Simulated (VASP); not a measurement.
# HfW2 (Fd-3m) in VASP: a series of runs, part 3 of 3

VASP 6.6.1. Earlier steps stand in the parts before.

### Step 5. Single point, PBEsol (18.41 Å³/atom)

This run uses another cell than the first one, of 18.41 Å³/atom.

The input, INCAR:

```
PREC = Accurate
ENCUT = 520
EDIFF = 1E-6
ISMEAR = 0
SIGMA = 0.1
LREAL = F
LASPH = T
NELM = 60
ALGO = Fast
ISIF = 2
LWAVE = F
LCHARG = F
GGA = PS
NBANDS = 47
```

The input, KPOINTS:

```
Automatic mesh
0
Gamma
  8 8 8
```

The input, POSCAR:

```
HfW2
1.0
    0.0000000000      3.8081854849      3.8081854849
    3.8081854849      0.0000000000      3.8081854849
    3.8081854849      3.8081854849      0.0000000000
Hf W
2 4
Direct
    0.5000000000      0.5000000000      0.5000000000
    0.7500000000      0.7500000000      0.7500000000
    0.1250000000      0.1250000000      0.1250000000
    0.6250000000      0.1250000000      0.1250000000
    0.1250000000      0.1250000000      0.6250000000
    0.1250000000      0.6250000000      0.1250000000
```

Potentials or basis: VASP PAW PBE potentials, release 64 (Hf_pv, W_sv).

Command:

```
$ cat potpaw_PBE.64/Hf_pv/POTCAR potpaw_PBE.64/W_sv/POTCAR > POTCAR
$ mpirun -np 1 vasp_std > vasp.out
```

OUTCAR:

```text
PREC = Accurate
   ENCUT = 520
   EDIFF = 1E-6
   ISMEAR = 0
   LREAL = F
   LASPH = T
   NELM = 60
   ISIF = 2
   GGA = PS

 ion  position               nearest neighbor table
   1  0.500  0.500  0.500-   5 3.16   5 3.16   6 3.16   3 3.16   4 3.16   5 3.16   3 3.16   4 3.16
                             6 3.16   4 3.16   3 3.16   6 3.16   2 3.30   2 3.30   2 3.30   2 3.30
   2  0.750  0.750  0.750-   5 3.16   4 3.16   6 3.16   3 3.16   4 3.16   6 3.16   3 3.16   4 3.16
                             5 3.16   3 3.16   5 3.16   6 3.16   1 3.30   1 3.30   1 3.30   1 3.30
   3  0.125  0.125  0.125-   4 2.69   5 2.69   6 2.69   5 2.69   6 2.69   4 2.69   1 3.16   2 3.16
                             1 3.16   2 3.16   1 3.16   2 3.16
   4  0.625  0.125  0.125-   3 2.69   5 2.69   6 2.69   3 2.69   5 2.69   6 2.69   2 3.16   1 3.16
                             1 3.16   2 3.16   2 3.16   1 3.16
   5  0.125  0.125  0.625-   3 2.69   3 2.69   4 2.69   6 2.69   6 2.69   4 2.69   1 3.16   2 3.16
                             1 3.16   2 3.16   1 3.16   2 3.16
   6  0.125  0.625  0.125-   3 2.69   5 2.69   3 2.69   4 2.69   5 2.69   4 2.69   2 3.16   1 3.16
                             2 3.16   2 3.16   1 3.16   1 3.16

  LATTYP: Found a face centered cubic cell.
 ALAT       =     7.6163709698

  Lattice vectors:

 A1 = (   0.0000000000,   3.8081854849,   3.8081854849)
 A2 = (   3.8081854849,   0.0000000000,   3.8081854849)
 A3 = (   3.8081854849,   3.8081854849,   0.0000000000)

Analysis of symmetry for initial positions (statically):
=====================================================================
 Subroutine PRICEL returns:
 Original cell was already a primitive cell.

 Routine SETGRP: Setting up the symmetry group for a
 face centered cubic supercell.

 Subroutine GETGRP returns: Found 48 space group operations
 (whereof 24 operations were pure point group operations)
 out of a pool of 48 trial point group operations.

The static configuration has the point symmetry T_d .
 The point group associated with its full space group is O_h .

Analysis of symmetry for dynamics (positions and initial velocities):
=====================================================================
 Subroutine PRICEL returns:
 Original cell was already a primitive cell.

 Routine SETGRP: Setting up the symmetry group for a
 face centered cubic supercell.

 Subroutine GETGRP returns: Found 48 space group operations
 (whereof 24 operations were pure point group operations)
 out of a pool of 48 trial point group operations.

The dynamic configuration has the point symmetry T_d .
 The point group associated with its full space group is O_h .

 Subroutine INISYM returns: Found 48 space group operations
 (whereof 24 operations are pure point group operations),
 and found     1 'primitive' translations

----------------------------------------------------------------------------------------

                                     Primitive cell

  volume of cell :     110.4547

  direct lattice vectors                    reciprocal lattice vectors
     0.000000000  3.808185485  3.808185485    -0.131296126  0.131296126  0.131296126
     3.808185485  0.000000000  3.808185485     0.131296126 -0.131296126  0.131296126
     3.808185485  3.808185485  0.000000000     0.131296126  0.131296126 -0.131296126

  length of vectors
     5.385587561  5.385587561  5.385587561     0.227411560  0.227411560  0.227411560

  position of ions in fractional coordinates (direct lattice)
     0.500000000  0.500000000  0.500000000
     0.750000000  0.750000000  0.750000000
[... 66 lines left out ...]
 [... further k-points ...]
   k-points           NKPTS =     29   k-points in BZ     NKDIM =     29   number of bands    NBANDS=     47
   number of dos      NEDOS =    301   number of ions     NIONS =      6
   total plane-waves  NPLWV =  64000
   dimension x,y,z NGX =    40 NGY =   40 NGZ =   40
   dimension x,y,z NGXF=    80 NGYF=   80 NGZF=   80
   ions per type =               2   4
   NGX,Y,Z   is equivalent  to a cutoff of  12.35, 12.35, 12.35 a.u.
   NGXF,Y,Z  is equivalent  to a cutoff of  24.69, 24.69, 24.69 a.u.
 SYSTEM =  unknown system
   PREC   = accura    normal or accurate (medium, high low for compatibility)
   ISTART =      0    job   : 0-new  1-cont  2-samecut
   ICHARG =      2    charge: 1-file 2-atom 10-const
   ISPIN  =      1    spin polarized calculation?
   LNONCOLLINEAR =      F non collinear calculations
   LSORBIT =      F    spin-orbit coupling
   LASPH  =      T    aspherical Exc in radial PAW
   ENCUT  =  520.0 eV  38.22 Ry    6.18 a.u.  10.01 10.01 10.01*2*pi/ulx,y,z
   NELM   =     60;   NELMIN=  2; NELMDL= -5     # of ELM steps
   EDIFF  = 0.1E-05   stopping-criterion for ELM
   LREAL  =      F    real-space projection
   EDIFFG = 0.1E-04   stopping-criterion for IOM
   NSW    =      0    number of steps for IOM
   IBRION =     -1    ionic relax: 0-MD 1-quasi-New 2-CG
   NFREE  =      0    steps in history (QN), initial steepest desc. (CG)
   ISIF   =      2    stress and relaxation
   ISYM   =      2    0-nonsym 1-usesym 2-fastsym
   POTIM  = 0.5000    time-step for ionic-motion
   TEBEG  =    0.0;   TEEND  =   0.0 temperature during run
   PSTRESS=    0.0 pullay stress
   NELECT =      76.0000    total number of electrons
   NUPDOWN=      -1.0000    fix difference up-down
   EMIN   =  10.00;   EMAX   =-10.00  energy-range for DOS
   EFERMI =   0.00;   METHOD = LEGACY
   ISMEAR =     0;   SIGMA  =   0.10  broadening in eV -4-tet -1-fermi 0-gaus
   EFERMI_NEDOS =   21; number of points for ismear=-14 and -15
   IALGO  =     68    algorithm
   IMIX   =      4    mixing-type and parameters
     AMIX     =   0.40;   BMIX     =  1.00
     AMIX_MAG =   1.60;   BMIX_MAG =  1.00
  volume/ion in A,a.u.               =      18.41       124.23
  Fermi-wavevector in a.u.,A,eV,Ry     =   1.445278  2.731179 28.420221  2.088827
  Thomas-Fermi vector in A             =   2.563478
   LORBIT       =      0    0 simple, 1 ext, 2 COOP (PROOUT), +10 PAW based schemes
   GGA     = PS    functional components
   LHFCALC =     F    Hartree Fock is set to
   AEXX    =    0.0000 exact exchange contribution
   IVDW    =     0    specifies the selected vdW correction
   LEPSILON=     F    determine dielectric tensor
   LRPA    =     F    only Hartree local field effects (RPA)
 non-spin polarized calculation
 RMM-DIIS sequential band-by-band and
 Gauss-broadening in eV      SIGMA  =   0.10
  energy-cutoff  :      520.00
  volume of cell :      110.45
 maximum number of plane-waves:      2996
   NGX = 21   NGY = 21   NGZ = 21

 number of electron      76.0000001 magnetization

 Free energy of the ion-electron system (eV)
  ---------------------------------------------------
  ext. energy  EPLUGINS =         0.00000000
  ---------------------------------------------------
  free energy    TOTEN  =       -77.12717831 eV

  energy without entropy =      -77.11283948  energy(sigma->0) =      -77.12000890

 E-fermi :   7.7476     XC(G=0): -12.6770

 val. band max:        7.7312042588   @ k =   0.1250   0.1250   0.0000
 cond. band min:       7.7627213858   @ k =   0.1250   0.0000   0.0000
 fundamental gap:      0.0315171269
 Fermi energy:         7.7475621815

 k-point     1 :       0.0000    0.0000    0.0000
  band No.  band energies     occupation
      1     -65.7455      2.00000
      2     -65.5982      2.00000
      3     -65.5982      2.00000
      4     -65.5982      2.00000
      5     -30.9946      2.00000
      6     -30.2899      2.00000
[... 1189 lines left out ...]
     46      10.8403      0.00000
     47      11.0259      0.00000

 [... further k-points ...]

------------------------ aborting loop because EDIFF is reached ----------------------------------------

  FORCE on cell =-STRESS in cart. coord.  units (eV):
  Direction    XX          YY          ZZ          XY          YZ          ZX
  --------------------------------------------------------------------------------------
  -------------------------------------------------------------------------------------
  Total       -4.4967514     -4.4967514     -4.4967514      0.0000000      0.0000000      0.0000000
  in kB      -65.2266661    -65.2266661    -65.2266661      0.0000000      0.0000000      0.0000000
  external PRESSURE =     -65.2266661 kB  Pullay stress =       0.0000000 kB

 VOLUME and BASIS-vectors are now :
 -----------------------------------------------------------------------------
  energy-cutoff  :      520.00
  volume of cell :      110.45
      direct lattice vectors                 reciprocal lattice vectors
     0.000000000  3.808185485  3.808185485    -0.131296126  0.131296126  0.131296126
     3.808185485  0.000000000  3.808185485     0.131296126 -0.131296126  0.131296126
     3.808185485  3.808185485  0.000000000     0.131296126  0.131296126 -0.131296126

 POSITION                                       TOTAL-FORCE (eV/Angst)
 -----------------------------------------------------------------------------------
      3.80819      3.80819      3.80819        -0.000000      0.000000      0.000000
      5.71228      5.71228      5.71228        -0.000000     -0.000000     -0.000000
      0.95205      0.95205      0.95205         0.000000      0.000000     -0.000000
      0.95205      2.85614      2.85614         0.000000      0.000000     -0.000000
      2.85614      2.85614      0.95205         0.000000      0.000000     -0.000000
      2.85614      0.95205      2.85614         0.000000      0.000000      0.000000
 -----------------------------------------------------------------------------------
    total drift:                                0.000000     -0.000000      0.000000

  FREE ENERGIE OF THE ION-ELECTRON SYSTEM (eV)
  ---------------------------------------------------
  free  energy   TOTEN  =       -77.1271783101 eV

  energy  without entropy=      -77.1128394801  energy(sigma->0) =      -77.12000890
```

stdout:

```text
POSCAR found type information on POSCAR HfW
 POSCAR found :  2 types and       6 ions
 scaLAPACK will be used
 -----------------------------------------------------------------------------
|                                                                             |
|                                                                             |
|     You enforced a specific xc type in the INCAR file but a different       |
|     I HOPE YOU KNOW WHAT YOU ARE DOING!                                     |
|                                                                             |
 -----------------------------------------------------------------------------

 LDA part: xc-table for (Slater+PW92), standard interpolation
 POSCAR, INCAR and KPOINTS ok, starting setup
 FFT: planning ... GRIDC
 FFT: planning ... GRID_SOFT
 FFT: planning ... GRID
 WAVECAR not read
 entering main loop
```

Wall time 3.2 min (1 thread of Intel Xeon Platinum 8488C (Sapphire Rapids), shared host); peak memory 0.31 GiB.

What came out:

```yaml
Free_energy: -77.1272 eV
Pressure: -6.5 GPa
Band_gap_on_the_k_mesh: zero (bands 38 and 39 overlap by 1.60 eV)
```

Levels at points of the mesh, in eV from the Fermi level:
```tsv
k point	band 34	band 35	band 36	band 37	band 38	band 39	band 40	band 41	band 42	band 43
(0.00, 0.00, 0.00)	-0.46	0.17	0.17	0.17	1.30	1.30	1.30	1.91	1.91	2.40
(0.50, 0.00, 0.00)	-1.19	-1.19	-1.14	-1.00	-1.00	1.63	1.63	1.90	1.90	1.90
(0.50, 0.50, 0.00)	-1.35	-1.28	-1.28	-1.14	-1.14	-0.29	-0.29	1.77	1.77	2.39
```

Caveat: the cell stands under tension; the PAW data sets were made with another functional, which shifts forces and pressure a little; spin-orbit coupling is left out, which moves the levels of the heavy elements.

### Step 6. Single point, PBEsol (18.95 Å³/atom)

This run uses another cell than the first one, of 18.95 Å³/atom.

The input, INCAR:

```
SYSTEM = HfW2
PREC = Accurate
ENCUT = 520
EDIFF = 1E-7
ISMEAR = 0
SIGMA = 0.1
LREAL = .False.
LASPH = .True.
NELM = 100
ALGO = Fast
ISIF = 2
LWAVE = .False.
LCHARG = .False.
GGA = PS
NBANDS = 47
```

The input, KPOINTS:

```
regular mesh
0
Gamma
  8 8 8
  0 0 0
```

POSCAR, as its differences from that of step 5:

```diff
@@ -2,5 +2,5 @@
 1.0
-    0.0000000000      3.8081854849      3.8081854849
-    3.8081854849      0.0000000000      3.8081854849
-    3.8081854849      3.8081854849      0.0000000000
+    0.0000000000      3.8448048994      3.8448048994
+    3.8448048994      0.0000000000      3.8448048994
+    3.8448048994      3.8448048994      0.0000000000
 Hf W
```

Potentials or basis: VASP PAW PBE potentials, release 64 (Hf_pv, W_sv).

Command:

```
$ cat potpaw_PBE.64/Hf_pv/POTCAR potpaw_PBE.64/W_sv/POTCAR > POTCAR
$ mpirun -np 1 vasp_std > vasp.out
```

Run time: 4.7 min. Hardware: 1 thread of Intel Xeon Platinum 8488C (Sapphire Rapids), shared host; peak memory 0.3 GiB.

The run converged. Its results:

| Item | Value |
| --- | --- |
| Free energy | -76.9390 eV |
| Pressure | -12.2 GPa |
| Band gap on the k mesh | zero (bands 38 and 39 overlap by 1.56 eV) |

Levels at points of the mesh, in eV from the Fermi level:
| k point | band 36 | band 37 | band 38 | band 39 | band 40 | band 41 |
| --- | --- | --- | --- | --- | --- | --- |
| (0.00, 0.00, 0.00) | 0.14 | 0.14 | 1.28 | 1.28 | 1.28 | 1.87 |
| (0.50, 0.00, 0.00) | -1.15 | -0.98 | -0.98 | 1.60 | 1.60 | 1.84 |
| (0.50, 0.50, 0.00) | -1.21 | -1.09 | -1.09 | -0.28 | -0.28 | 1.73 |

Caveat: the cell stands under tension; the PAW data sets were made with another functional, which shifts forces and pressure a little; spin-orbit coupling is left out, which moves the levels of the heavy elements.

### Step 7. The runs side by side

```tsv
cell	further INCAR settings	gap on the mesh (eV)	pressure (GPa)
a = 5.224 Å, angles 60.0°, 6 atoms	ALGO = Fast; EDIFF = 1e-07; NBANDS = 47	none	16.5
a = 5.279 Å, angles 60.0°, 6 atoms	ALGO = Fast; EDIFF = 1e-06; NBANDS = 47	none	7.7
a = 5.333 Å, angles 60.0°, 6 atoms	ALGO = Fast; EDIFF = 1e-06; NBANDS = 47	none	0.1
a = 5.386 Å, angles 60.0°, 6 atoms	ALGO = Fast; EDIFF = 1e-06; NBANDS = 47	none	-6.5
a = 5.437 Å, angles 60.0°, 6 atoms	ALGO = Fast; EDIFF = 1e-07; NBANDS = 47	none	-12.2
```

Alike in all rows: task single point; level PBEsol; potentials or basis VASP PAW PBE potentials, release 64 (Hf_pv, W_sv); no spin polarisation; k mesh 8 × 8 × 8; cutoff (eV) 520; smearing gaussian 0.1 eV.

Caveats: the PAW data sets were made with another functional, which shifts forces and pressure a little; spin-orbit coupling is left out, which moves the levels of the heavy elements; the cell stands under pressure (at least some runs); the cell stands under tension (at least some runs).

Absolute energies hang on the potentials; compare differences alone.

The gap in the log of VASP goes by the Fermi energy; the results here count the filled bands.